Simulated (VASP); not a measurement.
# NbTe2 (P-3m1) in VASP: notebook

NbTe2 is run at these levels: PBEsol+D3(BJ), LDA; tasks: single point.

Everything below comes from runs of VASP 6.6.1. Logs are shortened: lines on timing, memory, paths and dates and some standing lists are left out, and cuts for length are marked.

## 1. The cell of the first run

The structure is trigonal, space group P-3m1 (No. 164). Conventional cell: a = 3.572 Å, b = 3.572 Å, c = 6.414 Å, α = 90.00°, β = 90.00°, γ = 120.00°. Nb (site symmetry -3m) has 6 Te at 2.76 Å and 6 Nb at 3.57 Å within 3.6 Å. Te (site symmetry 3m) has 3 Nb at 2.76 Å and 9 Te at 3.44 to 3.57 Å within 3.6 Å.

## 2. Single point, PBEsol+D3(BJ)

INCAR reads:

```
SYSTEM = NbTe2
ALGO = Normal ; EDIFF = 1E-6
ENCUT = 520 ; GGA = PS
ISIF = 2 ; ISMEAR = -1
IVDW = 12 ; LASPH = .True.
LCHARG = .True. ; LELF = .True.
LREAL = .False. ; LVHAR = .True.
LWAVE = .False. ; NBANDS = 20
NELM = 80 ; PREC = Accurate
SIGMA = 0.1
```

KPOINTS reads:

```
k-points
0
Gamma
  9 9 4
  0 0 0
```

POSCAR reads:

```
NbTe2
1.0
    3.5723630304      0.0000000000      0.0000000000
   -1.7861815152      3.0937571358      0.0000000000
    0.0000000000      0.0000000000      6.4136179391
Nb Te
1 2
Direct
    0.0000000000      0.0000000000      0.0000000000
    0.6666666667      0.3333333333      0.7144035430
    0.3333333333      0.6666666667      0.2855964570
```

Potentials or basis: VASP PAW PBE potentials, release 64 (Nb_sv, Te).

On the command line:

```bash
$ cat potpaw_PBE.64/Nb_sv/POTCAR potpaw_PBE.64/Te/POTCAR > POTCAR
$ mpirun -np 1 vasp_std > vasp.out
```

OUTCAR:

```text
SYSTEM = NbTe2
   EDIFF = 1E-6
   ENCUT = 520
   GGA = PS
   ISIF = 2
   ISMEAR = -1
   IVDW = 12
   LASPH = .True.
   LREAL = .False.
   NELM = 80
   PREC = Accurate
 IVDW          = 12

 ion  position               nearest neighbor table
   1  0.000  0.000  0.000-   2 2.76   3 2.76   3 2.76   2 2.76   2 2.76   3 2.76
   2  0.667  0.333  0.714-   1 2.76   1 2.76   1 2.76   3 3.44   3 3.44   3 3.44
   3  0.333  0.667  0.286-   1 2.76   1 2.76   1 2.76   2 3.44   2 3.44   2 3.44

  LATTYP: Found a hexagonal cell.
 ALAT       =     3.5723630304
 C/A-ratio  =     1.7953432741

  Lattice vectors:

 A1 = (   3.5723630304,   0.0000000000,   0.0000000000)
 A2 = (  -1.7861815152,   3.0937571358,   0.0000000000)
 A3 = (   0.0000000000,   0.0000000000,   6.4136179391)

Analysis of symmetry for initial positions (statically):
=====================================================================
 Subroutine PRICEL returns:
 Original cell was already a primitive cell.

 Routine SETGRP: Setting up the symmetry group for a
 hexagonal supercell.

 Subroutine GETGRP returns: Found 12 space group operations
 (whereof 12 operations were pure point group operations)
 out of a pool of 24 trial point group operations.

The static configuration has the point symmetry D_3d.

Analysis of symmetry for dynamics (positions and initial velocities):
=====================================================================
 Subroutine PRICEL returns:
 Original cell was already a primitive cell.

 Routine SETGRP: Setting up the symmetry group for a
 hexagonal supercell.

 Subroutine GETGRP returns: Found 12 space group operations
 (whereof 12 operations were pure point group operations)
 out of a pool of 24 trial point group operations.

The dynamic configuration has the point symmetry D_3d.

 Subroutine INISYM returns: Found 12 space group operations
 (whereof 12 operations are pure point group operations),
 and found     1 'primitive' translations

----------------------------------------------------------------------------------------

                                     Primitive cell

  volume of cell :      70.8835

  direct lattice vectors                    reciprocal lattice vectors
     3.572363030  0.000000000  0.000000000     0.279926758  0.161615789  0.000000000
    -1.786181515  3.093757136  0.000000000     0.000000000  0.323231578  0.000000000
     0.000000000  0.000000000  6.413617939     0.000000000  0.000000000  0.155918237

  length of vectors
     3.572363030  3.572363030  6.413617939     0.323231578  0.323231578  0.155918237

  position of ions in fractional coordinates (direct lattice)
     0.000000000  0.000000000  0.000000000
[... 81 lines left out ...]
   LREAL  =      F    real-space projection
   EDIFFG = 0.1E-04   stopping-criterion for IOM
   NSW    =      0    number of steps for IOM
   IBRION =     -1    ionic relax: 0-MD 1-quasi-New 2-CG
   NFREE  =      0    steps in history (QN), initial steepest desc. (CG)
   ISIF   =      2    stress and relaxation
   ISYM   =      2    0-nonsym 1-usesym 2-fastsym
   POTIM  = 0.5000    time-step for ionic-motion
   TEBEG  =    0.0;   TEEND  =   0.0 temperature during run
   PSTRESS=    0.0 pullay stress
   NELECT =      25.0000    total number of electrons
   NUPDOWN=      -1.0000    fix difference up-down
   EMIN   =  10.00;   EMAX   =-10.00  energy-range for DOS
   EFERMI =   0.00;   METHOD = LEGACY
   ISMEAR =    -1;   SIGMA  =   0.10  broadening in eV -4-tet -1-fermi 0-gaus
   EFERMI_NEDOS =   21; number of points for ismear=-14 and -15
   IALGO  =     38    algorithm
   IMIX   =      4    mixing-type and parameters
     AMIX     =   0.40;   BMIX     =  1.00
     AMIX_MAG =   1.60;   BMIX_MAG =  1.00
  volume/ion in A,a.u.               =      23.63       159.45
  Fermi-wavevector in a.u.,A,eV,Ry     =   1.156662  2.185775 18.202791  1.337867
  Thomas-Fermi vector in A             =   2.293280
   LORBIT       =      0    0 simple, 1 ext, 2 COOP (PROOUT), +10 PAW based schemes
   GGA     = PS    functional components
   LHFCALC =     F    Hartree Fock is set to
   AEXX    =    0.0000 exact exchange contribution
   IVDW    =    12    specifies the selected vdW correction
   LEPSILON=     F    determine dielectric tensor
   LRPA    =     F    only Hartree local field effects (RPA)
 non-spin polarized calculation
  energy-cutoff  :      520.00
  volume of cell :       70.88
 maximum number of plane-waves:      1944
 NGX is ok and might be reduce to    28
   NGX = 13   NGY = 13   NGZ = 23

 number of electron      25.0000001 magnetization

 Free energy of the ion-electron system (eV)
  ---------------------------------------------------
  ext. energy  EPLUGINS =         0.00000000
  ---------------------------------------------------
  free energy    TOTEN  =       -19.29599417 eV

  energy without entropy =      -19.23206182  energy(sigma->0) =      -19.26402800

 E-fermi :   9.5381     XC(G=0): -10.9525

 val. band max:        9.5356839218   @ k =   0.0000   0.0000   0.0000
 cond. band min:       9.5457786382   @ k =   0.3333   0.1111   0.0000
 fundamental gap:      0.0100947164
 Fermi energy:         9.5380693508

 k-point     1 :       0.0000    0.0000    0.0000
  band No.  band energies     occupation
      1     -45.6520      2.00000
      2     -21.7895      2.00000
      3     -21.7192      2.00000
      4     -21.7192      2.00000
      5      -4.1151      2.00000
      6      -2.0702      2.00000
[... 541 lines left out ...]
     19      15.6023      0.00000
     20      17.6874      0.00000

 [... further k-points ...]

------------------------ aborting loop because EDIFF is reached ----------------------------------------

 Edisp (eV)   -1.74241

 E8    (eV) :    -1.2006

  FORCE on cell =-STRESS in cart. coord.  units (eV):
  Direction    XX          YY          ZZ          XY          YZ          ZX
  --------------------------------------------------------------------------------------
  -------------------------------------------------------------------------------------
  Total      -0.02326    -0.02326    -0.02795    -0.00000     0.00000    -0.00000
  in kB      -0.52568    -0.52568    -0.63170    -0.00000     0.00000    -0.00000
  external pressure =       -0.56 kB  Pullay stress =        0.00 kB

 VOLUME and BASIS-vectors are now :
 -----------------------------------------------------------------------------
  energy-cutoff  :      520.00
  volume of cell :       70.88
      direct lattice vectors                 reciprocal lattice vectors
     3.572363030  0.000000000  0.000000000     0.279926758  0.161615789  0.000000000
    -1.786181515  3.093757136  0.000000000     0.000000000  0.323231578  0.000000000
     0.000000000  0.000000000  6.413617939     0.000000000  0.000000000  0.155918237

 POSITION                                       TOTAL-FORCE (eV/Angst)
 -----------------------------------------------------------------------------------
      0.00000      0.00000      0.00000        -0.000000      0.000000      0.000000
      1.78618      1.03125      4.58191         0.000000     -0.000000     -0.006588
     -0.00000      2.06250      1.83171        -0.000000      0.000000      0.006588
 -----------------------------------------------------------------------------------
    total drift:                                0.000000      0.000000     -0.000000

  FREE ENERGIE OF THE ION-ELECTRON SYSTEM (eV)
  ---------------------------------------------------
  free  energy   TOTEN  =       -21.0383999719 eV

  energy  without entropy=      -20.9744676137  energy(sigma->0) =      -21.00643379
```

stdout:

```text
POSCAR found type information on POSCAR NbTe
 POSCAR found :  2 types and       3 ions
 scaLAPACK will be used
 -----------------------------------------------------------------------------
|                                                                             |
|                                                                             |
|     You enforced a specific xc type in the INCAR file but a different       |
|     I HOPE YOU KNOW WHAT YOU ARE DOING!                                     |
|                                                                             |
 -----------------------------------------------------------------------------

 LDA part: xc-table for (Slater+PW92), standard interpolation
 POSCAR, INCAR and KPOINTS ok, starting setup
 FFT: planning ... GRIDC
 FFT: planning ... GRID_SOFT
 FFT: planning ... GRID
 WAVECAR not read
 entering main loop
```

Run time: 44 s. Hardware: 1 thread of AMD EPYC 9R45 (Zen 5), shared host; peak memory 0.2 GiB.

Results:

```yaml
Free_energy: -21.0384 eV
Pressure: -0.1 GPa
Largest_force: 0.007 eV/Å
Dispersion_energy_per_atom: -0.581 eV
```

Forces on the atoms (eV/Å):
```
Nb   0.000  0.000  0.000
Te   0.000  0.000 -0.007
Te   0.000  0.000  0.007
```

Levels at points of the mesh, in eV from the Fermi level:
```
           k point  band 10  band 11  band 12  band 13  band 14  band 15
(0.00, 0.00, 0.00)    -0.91     0.00     0.00     0.34     1.32     1.32
(0.00, 0.00, 0.50)    -2.15    -0.02    -0.02     0.73     0.73     0.80
```

Caveat: the PAW data sets were made with another functional, which shifts forces and pressure a little; spin-orbit coupling is left out, which moves the levels of the heavy elements; pairwise dispersion overbinds metals, which lowers pressure and volume.

## 3. Single point, LDA

This run uses another cell than the first one, of 24.83 Å³/atom, 1.051 times its volume.

INCAR reads:

```
SYSTEM = NbTe2
ALGO = Normal
EDIFF = 1E-6
ENCUT = 520
GGA = CA
ISIF = 2
ISMEAR = -1
LASPH = .TRUE.
LCHARG = .FALSE.
LREAL = .FALSE.
LWAVE = .FALSE.
NBANDS = 20
NELM = 100
PREC = Accurate
SIGMA = 0.1
```

KPOINTS reads:

```
k-points
0
G
  9 9 4
  0 0 0
```

POSCAR reads:

```
NbTe2
1.0
    3.6122717391      0.0000000000      0.0000000000
   -1.8061358695      3.1283190914      0.0000000000
    0.0000000000      0.0000000000      6.5931372188
Nb Te
1 2
Direct
    0.0000000000      0.0000000000      0.0000000000
    0.6666666667      0.3333333333      0.7244350867
    0.3333333333      0.6666666667      0.2755649133
```

Potentials or basis: VASP PAW LDA potentials, release 64 (Nb_sv, Te).

On the command line:

```bash
$ cat potpaw_LDA.64/Nb_sv/POTCAR potpaw_LDA.64/Te/POTCAR > POTCAR
$ mpirun -np 1 vasp_std > vasp.out
```

Run time: 44 s. Hardware: 1 thread of AMD EPYC 9R45 (Zen 5), shared host; peak memory 0.17 GiB.

Results (log left out):

| Quantity | Value |
| --- | --- |
| Free energy | -20.2356 eV |
| Pressure | 0.0 GPa |
| Largest force | 0.024 eV/Å |

Forces in eV/Å, atoms in the order of the input:
```
Nb   0.000  0.000  0.000
Te   0.000  0.000 -0.024
Te   0.000  0.000  0.024
```

Levels at points of the mesh, in eV from the Fermi level:
```
           k point  band 10  band 11  band 12  band 13  band 14  band 15
(0.00, 0.00, 0.00)    -0.76    -0.02    -0.02     0.00     1.20     1.20
(0.00, 0.00, 0.50)    -2.19    -0.03    -0.03     0.68     0.80     0.80
```

Caveat: spin-orbit coupling is left out, which moves the levels of the heavy elements.
